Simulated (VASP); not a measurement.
# HfAu (P4/nmm) in VASP: further runs

HfAu is run at these levels: PBEsol; tasks: single point, relaxation of cell and atoms.

Program: VASP 6.6.1. These are calculated values, not measurements. Logs are shortened: lines on timing, memory, paths and dates and some standing lists are left out, and cuts for length are marked.

## (1) The cell of the first run

The structure is tetragonal, space group P4/nmm (No. 129). The conventional cell has a = 3.460 Å, b = 3.460 Å, c = 6.282 Å, α = 90.00°, β = 90.00°, γ = 90.00°. Within 3.7 Å of Hf (site symmetry 4mm) lie 6 Au at 2.83 to 3.27 Å and 8 Hf at 3.07 to 3.46 Å. Within 3.7 Å of Au (site symmetry 4mm) lie 6 Hf at 2.83 to 3.27 Å and 8 Au at 2.92 to 3.46 Å.

## (2) Single point, PBEsol

The input, INCAR:

```
ALGO     = Normal         # electronic algorithm
EDIFF    = 1E-6           # SCF threshold, eV
ENCUT    = 520            # plane-wave cutoff, eV
GGA      = PS             # functional
ISIF     = 2              # what is computed and relaxed
ISMEAR   = -1             # smearing method
LASPH    = T              # aspherical terms in the spheres
LCHARG   = T              # write CHGCAR
LELF     = T              # ELF
LREAL    = F              # projectors in reciprocal space
LVHAR    = T            
LWAVE    = F              # write WAVECAR
NBANDS   = 29             # bands
NELM     = 60             # most SCF steps
PREC     = Accurate       # precision mode
SIGMA    = 0.05           # smearing width, eV
```

The input, KPOINTS:

```
k-points
0
Gamma
  5 5 3
```

The input, POSCAR:

```
HfAu
1.0
    3.4603327860      0.0000000000      0.0000000000
    0.0000000000      3.4603327860      0.0000000000
    0.0000000000      0.0000000000      6.2824849768
Hf Au
2 2
Direct
    0.0000000000      0.5000000000      0.8525433214
    0.5000000000      0.0000000000      0.1474566786
    0.0000000000      0.5000000000      0.3725027017
    0.5000000000      0.0000000000      0.6274972983
```

Potentials or basis: VASP PAW PBE potentials, release 64 (Hf_pv, Au).

Started as:

```sh
$ cat potpaw_PBE.64/Hf_pv/POTCAR potpaw_PBE.64/Au/POTCAR > POTCAR
$ mpirun -np 1 vasp_std > vasp.out
```

OUTCAR:

```text
EDIFF = 1E-6
   ENCUT = 520
   GGA = PS
   ISIF = 2
   ISMEAR = -1
   LASPH = T
   LREAL = F
   NELM = 60
   PREC = Accurate

 ion  position               nearest neighbor table
   1  0.000  0.500  0.853-   4 2.83   4 2.83   4 2.83   4 2.83   3 3.02   2 3.07   2 3.07   2 3.07
                             2 3.07   3 3.27
   2  0.500  0.000  0.147-   3 2.83   3 2.83   3 2.83   3 2.83   4 3.02   1 3.07   1 3.07   1 3.07
                             1 3.07   4 3.27
   3  0.000  0.500  0.373-   2 2.83   2 2.83   2 2.83   2 2.83   4 2.92   4 2.92   4 2.92   4 2.92
                             1 3.02   1 3.27
   4  0.500  0.000  0.627-   1 2.83   1 2.83   1 2.83   1 2.83   3 2.92   3 2.92   3 2.92   3 2.92
                             2 3.02   2 3.27

  LATTYP: Found a simple tetragonal cell.
 ALAT       =     3.4603327860
 C/A-ratio  =     1.8155724797

  Lattice vectors:

 A1 = (   3.4603327860,   0.0000000000,   0.0000000000)
 A2 = (   0.0000000000,   3.4603327860,   0.0000000000)
 A3 = (   0.0000000000,   0.0000000000,   6.2824849768)

Analysis of symmetry for initial positions (statically):
=====================================================================
 Subroutine PRICEL returns:
 Original cell was already a primitive cell.

 Routine SETGRP: Setting up the symmetry group for a
 simple tetragonal supercell.

 Subroutine GETGRP returns: Found 16 space group operations
 (whereof  8 operations were pure point group operations)
 out of a pool of 16 trial point group operations.

The static configuration has the point symmetry D_2d.
 The point group associated with its full space group is D_4h.

Analysis of symmetry for dynamics (positions and initial velocities):
=====================================================================
 Subroutine PRICEL returns:
 Original cell was already a primitive cell.

 Routine SETGRP: Setting up the symmetry group for a
 simple tetragonal supercell.

 Subroutine GETGRP returns: Found 16 space group operations
 (whereof  8 operations were pure point group operations)
 out of a pool of 16 trial point group operations.

The dynamic configuration has the point symmetry D_2d.
 The point group associated with its full space group is D_4h.

 Subroutine INISYM returns: Found 16 space group operations
[... 83 lines left out ...]
   LNONCOLLINEAR =      F non collinear calculations
   LSORBIT =      F    spin-orbit coupling
   LASPH  =      T    aspherical Exc in radial PAW
   ENCUT  =  520.0 eV  38.22 Ry    6.18 a.u.   6.43  6.43 11.68*2*pi/ulx,y,z
   NELM   =     60;   NELMIN=  2; NELMDL= -5     # of ELM steps
   EDIFF  = 0.1E-05   stopping-criterion for ELM
   LREAL  =      F    real-space projection
   EDIFFG = 0.1E-04   stopping-criterion for IOM
   NSW    =      0    number of steps for IOM
   IBRION =     -1    ionic relax: 0-MD 1-quasi-New 2-CG
   NFREE  =      0    steps in history (QN), initial steepest desc. (CG)
   ISIF   =      2    stress and relaxation
   ISYM   =      2    0-nonsym 1-usesym 2-fastsym
   POTIM  = 0.5000    time-step for ionic-motion
   TEBEG  =    0.0;   TEEND  =   0.0 temperature during run
   PSTRESS=    0.0 pullay stress
   NELECT =      42.0000    total number of electrons
   NUPDOWN=      -1.0000    fix difference up-down
   EMIN   =  10.00;   EMAX   =-10.00  energy-range for DOS
   EFERMI =   0.00;   METHOD = LEGACY
   ISMEAR =    -1;   SIGMA  =   0.05  broadening in eV -4-tet -1-fermi 0-gaus
   EFERMI_NEDOS =   21; number of points for ismear=-14 and -15
   IALGO  =     38    algorithm
   IMIX   =      4    mixing-type and parameters
     AMIX     =   0.40;   BMIX     =  1.00
     AMIX_MAG =   1.60;   BMIX_MAG =  1.00
  volume/ion in A,a.u.               =      18.81       126.91
  Fermi-wavevector in a.u.,A,eV,Ry     =   1.348038  2.547423 24.724602  1.817207
  Thomas-Fermi vector in A             =   2.475740
   LORBIT       =      0    0 simple, 1 ext, 2 COOP (PROOUT), +10 PAW based schemes
   GGA     = PS    functional components
   LHFCALC =     F    Hartree Fock is set to
   AEXX    =    0.0000 exact exchange contribution
   IVDW    =     0    specifies the selected vdW correction
   LEPSILON=     F    determine dielectric tensor
   LRPA    =     F    only Hartree local field effects (RPA)
 non-spin polarized calculation
  energy-cutoff  :      520.00
  volume of cell :       75.23
 maximum number of plane-waves:      2048
 NGX is ok and might be reduce to    28
   NGX = 13   NGY = 13   NGZ = 23

 number of electron      41.9999996 magnetization

 Free energy of the ion-electron system (eV)
  ---------------------------------------------------
  ext. energy  EPLUGINS =         0.00000000
  ---------------------------------------------------
  free energy    TOTEN  =       -31.18829054 eV

  energy without entropy =      -31.16700427  energy(sigma->0) =      -31.17764740

 E-fermi :   7.3132     XC(G=0): -12.2941

 val. band max:        7.0859861143   @ k =   0.2000   0.2000   0.3333
 cond. band min:       7.3448776277   @ k =   0.4000   0.4000   0.0000
 fundamental gap:      0.2588915134
 Fermi energy:         7.3131844990

 k-point     1 :       0.0000    0.0000    0.0000
  band No.  band energies     occupation
      1     -23.4476      2.00000
      2     -23.2389      2.00000
      3     -23.2389      2.00000
      4     -23.1216      2.00000
      5     -22.9691      2.00000
      6     -22.9691      2.00000
[... 373 lines left out ...]
     28      12.5636      0.00000
     29      13.2303      0.00000

------------------------ aborting loop because EDIFF is reached ----------------------------------------

  FORCE on cell =-STRESS in cart. coord.  units (eV):
  Direction    XX          YY          ZZ          XY          YZ          ZX
  --------------------------------------------------------------------------------------
  -------------------------------------------------------------------------------------
  Total       -0.3950731     -0.3950731     -0.3889043      0.0000000      0.0000000      0.0000000
  in kB       -8.4143559     -8.4143559     -8.2829705      0.0000000      0.0000000      0.0000000
  external PRESSURE =      -8.3705608 kB  Pullay stress =       0.0000000 kB

 VOLUME and BASIS-vectors are now :
 -----------------------------------------------------------------------------
  energy-cutoff  :      520.00
  volume of cell :       75.23
      direct lattice vectors                 reciprocal lattice vectors
     3.460332786  0.000000000  0.000000000     0.288989546  0.000000000  0.000000000
     0.000000000  3.460332786  0.000000000     0.000000000  0.288989546  0.000000000
     0.000000000  0.000000000  6.282484977     0.000000000  0.000000000  0.159172685

 POSITION                                       TOTAL-FORCE (eV/Angst)
 -----------------------------------------------------------------------------------
      0.00000      1.73017      5.35609        -0.000000      0.000000     -0.047869
      1.73017      0.00000      0.92639         0.000000      0.000000      0.047869
      0.00000      1.73017      2.34024         0.000000      0.000000     -0.048924
      1.73017      0.00000      3.94224        -0.000000      0.000000      0.048924
 -----------------------------------------------------------------------------------
    total drift:                                0.000000      0.000000      0.000000

  FREE ENERGIE OF THE ION-ELECTRON SYSTEM (eV)
  ---------------------------------------------------
  free  energy   TOTEN  =       -31.1882905420 eV

  energy  without entropy=      -31.1670042679  energy(sigma->0) =      -31.17764740
```

OSZICAR:

```text
N       E                     dE             d eps       ncg     rms          rms(c)
DAV:   1     0.214230878810E+03    0.21423E+03   -0.22465E+04   696   0.141E+03
DAV:   2    -0.254465285317E+02   -0.23968E+03   -0.23148E+03   789   0.341E+02
DAV:   3    -0.342700007039E+02   -0.88235E+01   -0.86834E+01   860   0.512E+01
DAV:   4    -0.343685467868E+02   -0.98546E-01   -0.98437E-01   802   0.585E+00
DAV:   5    -0.343699475377E+02   -0.14008E-02   -0.14005E-02   855   0.650E-01    0.834E+01
DAV:   6    -0.317540331920E+02    0.26159E+01   -0.14369E+01   778   0.252E+01    0.398E+01
DAV:   7    -0.314444106660E+02    0.30962E+00   -0.41577E+00   732   0.119E+01    0.155E+01
DAV:   8    -0.311906225720E+02    0.25379E+00   -0.92543E-01   749   0.609E+00    0.304E+00
DAV:   9    -0.311903529487E+02    0.26962E-03   -0.78934E-02   824   0.131E+00    0.113E+00
DAV:  10    -0.311882829349E+02    0.20700E-02   -0.12002E-02   756   0.634E-01    0.359E-01
DAV:  11    -0.311883451013E+02   -0.62166E-04   -0.45654E-04   831   0.119E-01    0.390E-01
DAV:  12    -0.311882893351E+02    0.55766E-04   -0.16134E-04   800   0.729E-02    0.561E-02
DAV:  13    -0.311882906410E+02   -0.13060E-05   -0.17034E-05   809   0.206E-02    0.112E-02
DAV:  14    -0.311882905420E+02    0.99032E-07   -0.70227E-07   489   0.494E-03
   1 F= -.31188291E+02 E0= -.31177647E+02  d E =-.212863E-01
```

Run time: 34 s. Hardware: 1 thread of Intel Xeon 8259CL, shared host; peak memory 0.19 GiB.

What came out:

- Free energy: -31.1883 eV
- Pressure: -0.8 GPa
- Largest force: 0.049 eV/Å
- Band gap on the k mesh: zero (bands 21 and 22 overlap by 1.87 eV)

Forces in eV/Å, atoms in the order of the input:
```
Hf   0.000  0.000 -0.048
Hf   0.000  0.000  0.048
Au   0.000  0.000 -0.049
Au   0.000  0.000  0.049
```

Levels at points of the mesh, in eV from the Fermi level:
```
           k point  band 17  band 18  band 19  band 20  band 21  band 22  band 23  band 24
(0.00, 0.00, 0.00)    -4.30    -3.93    -2.56    -1.04     1.12     1.12     2.04     2.92
```

Caveat: the k points lie up to 0.36 Å⁻¹ apart, too coarse for converged energies and pressures of a metal; the PAW data sets were made with another functional, which shifts forces and pressure a little; spin-orbit coupling is left out, which moves the levels of the heavy elements.

## (3) Relaxation of cell and atoms, PBEsol

This run uses another cell than the first one, of 19.18 Å³/atom.

The input, INCAR:

```
SYSTEM = HfAu
PREC = Accurate
ENCUT = 600
EDIFF = 1E-6
ISMEAR = -1
SIGMA = 0.05
LREAL = .False.
LASPH = .True.
NELM = 80
ALGO = Normal
ISIF = 3
LWAVE = .False.
LCHARG = .False.
GGA = PS
IBRION = 2
NSW = 80
EDIFFG = -0.03
```

The input, KPOINTS:

```
regular mesh
0
Gamma
  5 5 3
  0 0 0
```

The input, POSCAR:

```
HfAu
1.0
    3.4838630000      0.0000000000      0.0000000000
    0.0000000000      3.4838630000      0.0000000000
    0.0000000000      0.0000000000      6.3205220000
Hf Au
2 2
Direct
    0.0000000000      0.5000000000      0.8515800000
    0.5000000000      0.0000000000      0.1484200000
    0.0000000000      0.5000000000      0.3714340000
    0.5000000000      0.0000000000      0.6285660000
```

Potentials or basis: VASP PAW PBE potentials, release 64 (Hf_pv, Au).

Started as:

```sh
$ cat potpaw_PBE.64/Hf_pv/POTCAR potpaw_PBE.64/Au/POTCAR > POTCAR
$ mpirun -np 1 vasp_std > vasp.out
```

OUTCAR:

```text
SYSTEM = HfAu
   PREC = Accurate
   ENCUT = 600
   EDIFF = 1E-6
   ISMEAR = -1
   LREAL = .False.
   LASPH = .True.
   NELM = 80
   ISIF = 3
   GGA = PS
   IBRION = 2
   NSW = 80
   EDIFFG = -0.03

 ion  position               nearest neighbor table
   1  0.000  0.500  0.852-   4 2.84   4 2.84   4 2.84   4 2.84   3 3.03   2 3.10   2 3.10   2 3.10
                             2 3.10   3 3.29
   2  0.500  0.000  0.148-   3 2.84   3 2.84   3 2.84   3 2.84   4 3.03   1 3.10   1 3.10   1 3.10
                             1 3.10   4 3.29
   3  0.000  0.500  0.371-   2 2.84   2 2.84   2 2.84   2 2.84   4 2.95   4 2.95   4 2.95   4 2.95
                             1 3.03   1 3.29
   4  0.500  0.000  0.629-   1 2.84   1 2.84   1 2.84   1 2.84   3 2.95   3 2.95   3 2.95   3 2.95
                             2 3.03   2 3.29

  LATTYP: Found a simple tetragonal cell.
 ALAT       =     3.4838630000
 C/A-ratio  =     1.8142280566

  Lattice vectors:

 A1 = (   3.4838630000,   0.0000000000,   0.0000000000)
 A2 = (   0.0000000000,   3.4838630000,   0.0000000000)
 A3 = (   0.0000000000,   0.0000000000,   6.3205220000)

Analysis of symmetry for initial positions (statically):
=====================================================================
 Subroutine PRICEL returns:
[... 155 lines left out ...]
--------------------------------------- Ionic step        1  -------------------------------------------

 number of electron      42.0000001 magnetization

 Free energy of the ion-electron system (eV)
  ---------------------------------------------------
  ext. energy  EPLUGINS =         0.00000000
  ---------------------------------------------------
  free energy    TOTEN  =       -31.16822197 eV

  energy without entropy =      -31.14679872  energy(sigma->0) =      -31.15751035

------------------------ aborting loop because EDIFF is reached ----------------------------------------

  FORCE on cell =-STRESS in cart. coord.  units (eV):
  Direction    XX          YY          ZZ          XY          YZ          ZX
  --------------------------------------------------------------------------------------
  -------------------------------------------------------------------------------------
  Total       -1.7176386     -1.7176386     -1.7581596      0.0000000      0.0000000      0.0000000
  in kB      -35.8729653    -35.8729653    -36.7192504      0.0000000      0.0000000      0.0000000
  external PRESSURE =     -36.1550603 kB  Pullay stress =       0.0000000 kB
[... 139 lines left out ...]
--------------------------------------- Ionic step        5  -------------------------------------------

 number of electron      41.9999996 magnetization

 Free energy of the ion-electron system (eV)
  ---------------------------------------------------
  ext. energy  EPLUGINS =         0.00000000
  ---------------------------------------------------
  free energy    TOTEN  =       -31.18960111 eV

  energy without entropy =      -31.16840227  energy(sigma->0) =      -31.17900169

 E-fermi :   7.3746     XC(G=0): -12.3192

 val. band max:        7.1365016849   @ k =   0.2000   0.2000   0.3333
 cond. band min:       7.3999419650   @ k =   0.4000   0.4000   0.0000
 fundamental gap:      0.2634402801
 Fermi energy:         7.3746078808

 k-point     1 :       0.0000    0.0000    0.0000
  band No.  band energies     occupation
      1     -23.3815      2.00000
      2     -23.1702      2.00000
      3     -23.1702      2.00000
      4     -23.0522      2.00000
      5     -22.8989      2.00000
      6     -22.8989      2.00000
[... 356 lines left out ...]
  FREE ENERGIE OF THE ION-ELECTRON SYSTEM (eV)
  ---------------------------------------------------
  free  energy   TOTEN  =       -31.1896011098 eV

  energy  without entropy=      -31.1684022734  energy(sigma->0) =      -31.17900169

 reached required accuracy - stopping structural energy minimisation
```

Wall time 2.6 min (1 thread of Intel Xeon 8259CL, shared host); peak memory 0.21 GiB.

Results:

| Property | Result |
| --- | --- |
| Free energy | -31.1896 eV |
| Relaxed volume | 18.72 Å³/atom |
| Relaxed cell | a = 3.456 Å, b = 3.456 Å, c = 6.267 Å, α = 90.00°, β = 90.00°, γ = 90.00° |
| Space group after relaxing (to 0.1 Å) | P4/nmm (No. 129) |
| Energy gained by relaxing | 5.3 meV/atom |
| Ionic steps | 5 |
| Pressure after relaxing | 0.0 GPa |
| Largest force after relaxing | 0.018 eV/Å |
| Band gap on the k mesh | zero (bands 21 and 22 overlap by 1.87 eV) |

Forces on the atoms (eV/Å):
```
Hf   0.000  0.000  0.018
Hf   0.000  0.000 -0.018
Au   0.000  0.000  0.013
Au   0.000  0.000 -0.013
```

Step by step:
```tsv
step	energy change (eV)	largest force (eV/Å)	pressure (GPa)	volume (Å³)
1	0.0000	0.0078	-3.62	76.71
2	0.0401	0.2296	7.01	72.01
3	-0.0210	0.0816	-0.02	74.93
4	-0.0210	0.0826	0.03	74.89
5	-0.0214	0.0178	0.05	74.86
```

Final structure:
```cif
data_structure
_symmetry_space_group_name_H-M 'P 1'
_symmetry_Int_Tables_number 1
_cell_length_a 3.4563
_cell_length_b 3.4563
_cell_length_c 6.2671
_cell_angle_alpha 90.000
_cell_angle_beta 90.000
_cell_angle_gamma 90.000
_cell_volume 74.86
loop_
_atom_site_label
_atom_site_type_symbol
_atom_site_fract_x
_atom_site_fract_y
_atom_site_fract_z
_atom_site_occupancy
Hf1 Hf 0.00000 0.50000 0.85216 1
Hf2 Hf 0.50000 0.00000 0.14784 1
Au1 Au 0.00000 0.50000 0.37165 1
Au2 Au 0.50000 0.00000 0.62835 1
```

Caveat: the k points lie up to 0.36 Å⁻¹ apart in the final cell, too coarse for converged energies and pressures of a metal; the PAW data sets were made with another functional, which shifts forces and pressure a little; spin-orbit coupling is left out, which moves the levels of the heavy elements.

The gap in the log of VASP goes by the Fermi energy; the results here count the filled bands.